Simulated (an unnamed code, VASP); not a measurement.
# Cross-check of Si54N71Cl (Cl_N) between VASP and the unnamed code, part 2 of 2

Wanted: the spread between two codes on one cell, functional and k mesh. The cell is taken from a series of runs on this material, whose earlier steps may have relaxed, scaled, displaced or heated it; both programs get it as it stands.

VASP 6.6.1 and the unnamed code.

So far. Step 3 (VASP: single point, PBEsol, pair 1): The run ends at a pressure of 0.70 GPa, with forces up to 0.028 eV/Å.

### Step 6. VASP: single point, PBEsol, pair 2

Level of this step: PBEsol; plane waves and PAW (Si, N, Cl) (VASP).

The same cell, functional, mesh and smearing now go to VASP, with its own data sets.

File INCAR:

```
SYSTEM = Si54N71Cl
PREC = Accurate
ENCUT = 520
EDIFF = 1E-06
NELM = 120
ISMEAR = -1
SIGMA = 0.01
LREAL = Auto
ALGO = Normal
GGA = PS
NBANDS = 384
LORBIT = 11
LWAVE = .FALSE.
LCHARG = .FALSE.
ISIF = 2
ISYM = 0
LASPH = .TRUE.
GGA_COMPAT = .FALSE.
EFERMI = MIDGAP
KPAR = 4
```

File POSCAR:

```
Si54N71Cl
1.0
   11.4366858822      6.6029736727      0.0000000000
  -11.4366858822      6.6029736727      0.0000000000
    0.0000000000      0.0000000000      8.7307673276
Si N Cl
54 71 1
Direct
    0.0206432474      0.8095455986      0.2502094663
    0.3527074332      0.4730775455      0.2501490196
[... 9 atom lines left out ...]
    0.8633267464      0.5509781292      0.2490764048
[... 1 atom line left out ...]
    0.4520100460      0.3126782286      0.2520546281
[... 2 atom lines left out ...]
    0.6467635170      0.5251531888      0.0834785564
[... 2 atom lines left out ...]
    0.3533038127      0.4737876272      0.5834743276
[... 2 atom lines left out ...]
    0.5460366474      0.6871262361      0.4163791235
    0.8792205749      0.3557042229      0.4170131540
[... 1 atom line left out ...]
    0.4712436803      0.1128660901      0.4137848609
    0.8087259531      0.7905577498      0.4164468978
    0.1834206968      0.2163220551      0.5834854756
[... 1 atom line left out ...]
    0.8648975744      0.5529735440      0.5834975715
[... 1 atom line left out ...]
    0.3873284844      0.2439444215      0.5834905304
[... 2 atom lines left out ...]
    0.6543849238      0.5334478362      0.4179918112
[... 2 atom lines left out ...]
    0.3527387245      0.4730777851      0.9167902327
[... 2 atom lines left out ...]
    0.5460950859      0.6871147031      0.7505448348
    0.8792222677      0.3557235588      0.7499606954
[... 1 atom line left out ...]
    0.4711954891      0.1128436365      0.7532005439
    0.8086836893      0.7905020610      0.7505218043
[... 2 atom lines left out ...]
    0.8633692502      0.5510140469      0.9179259132
[... 1 atom line left out ...]
    0.4520032809      0.3126653842      0.9149660009
[... 2 atom lines left out ...]
    0.6543702312      0.5332834567      0.7489249103
[... 2 atom lines left out ...]
    0.3319368121      0.3328407944      0.2517806682
[... 3 atom lines left out ...]
    0.6661305003      0.6653805374      0.0834213818
[... 7 atom lines left out ...]
    0.4573796679      0.2452598069      0.0835122956
[... 6 atom lines left out ...]
    0.7879851363      0.5465124787      0.0835009872
[... 1 atom line left out ...]
    0.5780295977      0.4514412375      0.2554475590
[... 1 atom line left out ...]
    0.0044668517      0.6714778398      0.5834846047
    0.3270953559      0.3309217575      0.5834635105
[... 3 atom lines left out ...]
    0.6680045806      0.6706289180      0.4130525702
    0.2129797584      0.4552289803      0.5834807088
    0.5443765492      0.1201595727      0.5835064313
    0.8813580997      0.7928450328      0.5834772651
[... 1 atom line left out ...]
    0.4254146060      0.5454456255      0.4174714746
[... 2 atom lines left out ...]
    0.4358548396      0.2240002620      0.4086962608
[... 1 atom line left out ...]
    0.2310518895      0.1066927928      0.5834668667
    0.5427209730      0.7568691233      0.5834761237
    0.8775470526      0.4276206448      0.5834879726
[... 2 atom lines left out ...]
    0.7956893376      0.5568889496      0.4154750555
[... 3 atom lines left out ...]
    0.3319219196      0.3328258172      0.9151570696
[... 3 atom lines left out ...]
    0.6679973952      0.6705176477      0.7537336671
[... 4 atom lines left out ...]
    0.4254748254      0.5453946124      0.7494698043
[... 2 atom lines left out ...]
    0.4356660229      0.2238775703      0.7583688464
[... 6 atom lines left out ...]
    0.7957711896      0.5569850048      0.7515410650
[... 1 atom line left out ...]
    0.5780392007      0.4514231805      0.9115439947
[... 1 atom line left out ...]
    0.6115628597      0.3760611364      0.5838723030
```

File KPOINTS:

```
Points of the shifted mesh
8
Reciprocal
 0.2500000000  0.2500000000  0.2500000000 1
 0.2500000000  0.2500000000  0.7500000000 1
 0.2500000000  0.7500000000  0.2500000000 1
 0.2500000000  0.7500000000  0.7500000000 1
 0.7500000000  0.2500000000  0.2500000000 1
 0.7500000000  0.2500000000  0.7500000000 1
 0.7500000000  0.7500000000  0.2500000000 1
 0.7500000000  0.7500000000  0.7500000000 1
```

PAW data sets: Si, N and Cl (PBE family, release 64).

Command:

```sh
$ mpirun -np 16 vasp_std
```

Numbers of over 12 decimals in the logs are rounded to 6 here.

Output:

```text
[banner, memory and clock lines left out]
running   16 mpi-ranks, on    1 nodes
[...]
[... a notice as in an earlier step ...]

 [... a notice as in an earlier step ...]

 LDA part: xc-table for (Slater+PW92), standard interpolation
 POSCAR, INCAR and KPOINTS ok, starting setup
[...]
entering main loop
       N       E                     dE             d eps       ncg     rms          rms(c)
DAV:   1     0.272271336453E+04    0.27227E+04   -0.28561E+05  6176   0.140E+03
DAV:   2    -0.940038382101E+03   -0.36628E+04   -0.35143E+04  7520   0.299E+02
DAV:   3    -0.120494188804E+04   -0.26490E+03   -0.26265E+03  7464   0.824E+01
DAV:   4    -0.121091702262E+04   -0.59751E+01   -0.59470E+01  7704   0.126E+01
[...]
DAV:  16    -0.106980755265E+04   -0.35841E-04   -0.45750E-05  6728   0.907E-03    0.665E-03
DAV:  17    -0.106980755418E+04   -0.15348E-05   -0.17942E-06  5440   0.256E-03    0.393E-03
DAV:  18    -0.106980755437E+04   -0.18654E-06   -0.17050E-06  4712   0.243E-03
   1 F= -.10698076E+04 E0= -.10698076E+04  d E =0.000000E+00
```

OUTCAR, selected parts (step 6):

```text
  FREE ENERGIE OF THE ION-ELECTRON SYSTEM (eV)
  ---------------------------------------------------
  free  energy   TOTEN  =     -1069.8075543704 eV

  energy  without entropy=    -1069.8075543704  energy(sigma->0) =    -1069.80755437
```

The run ends at a pressure of 1.67 GPa, with forces up to 2.8 eV/Å.

### Step 7. Comparison

The two programs side by side:

| quantity | unnamed code | VASP | difference |
| --- | --- | --- | --- |
| gap on the k mesh (eV) | 1.172 | 1.173 | -0.001 |

Forces on 9 of the 126 atoms, those with the largest forces and the largest differences (eV/Å; atoms numbered as in POSCAR):

| atom | unnamed code x, y, z | VASP x, y, z |
| --- | --- | --- |
| Si20 | 0.507, 0.500, -0.001 | 0.519, 0.491, -0.002 |
| Si27 | -0.166, -1.005, -0.077 | -0.167, -0.999, -0.077 |
| Si35 | -0.918, -0.561, 2.452 | -0.922, -0.571, 2.454 |
| Si45 | -0.158, -0.996, 0.072 | -0.157, -0.989, 0.071 |
| Si53 | -0.914, -0.548, -2.451 | -0.916, -0.560, -2.453 |
| N80 | -0.129, -0.345, 0.000 | -0.151, -0.315, 0.000 |
| N84 | -0.962, 1.237, -0.768 | -0.969, 1.241, -0.770 |
| N107 | -0.958, 1.227, 0.769 | -0.966, 1.230, 0.771 |
| Cl126 | 2.388, -1.495, 0.010 | 2.410, -1.506, 0.010 |

The forces differ by 4.2 meV/Å r.m.s., which is 1.2 % of the r.m.s. force of 0.340 eV/Å (both taken over all components). A gap on the mesh is an upper bound, since the band edges may lie between its points.

### Step 8. What came out

* difference in gap on the k mesh (single point, PBEsol, pair 1): 0.0026 eV
* r.m.s. force difference (single point, PBEsol, pair 2): 1.2 % of the r.m.s. force

What this shows: The r.m.s. force difference is 1.2 % of the r.m.s. force (single point, PBEsol, pair 2), within the 3 % picked in this series as the mark of a large difference. Such differences can come from data sets, numerical settings and the points named under the comparisons, not from the functional's error against experiment.

[Lines on the potential files, build, host, timing and source positions are cut from VASP's logs without a mark.]

[Logs are printed without paths, hosts, clocks, repeated set-up lines and the standing remarks that a program may print on its own settings, such as how far it seeks lower states.]

[Hosts, paths, dates, database ids (printed as entryN), source tags and the programs' standing remarks are cut or masked in the printed files.]

[VASP runs that did not converge can be left out without a line of their own.]
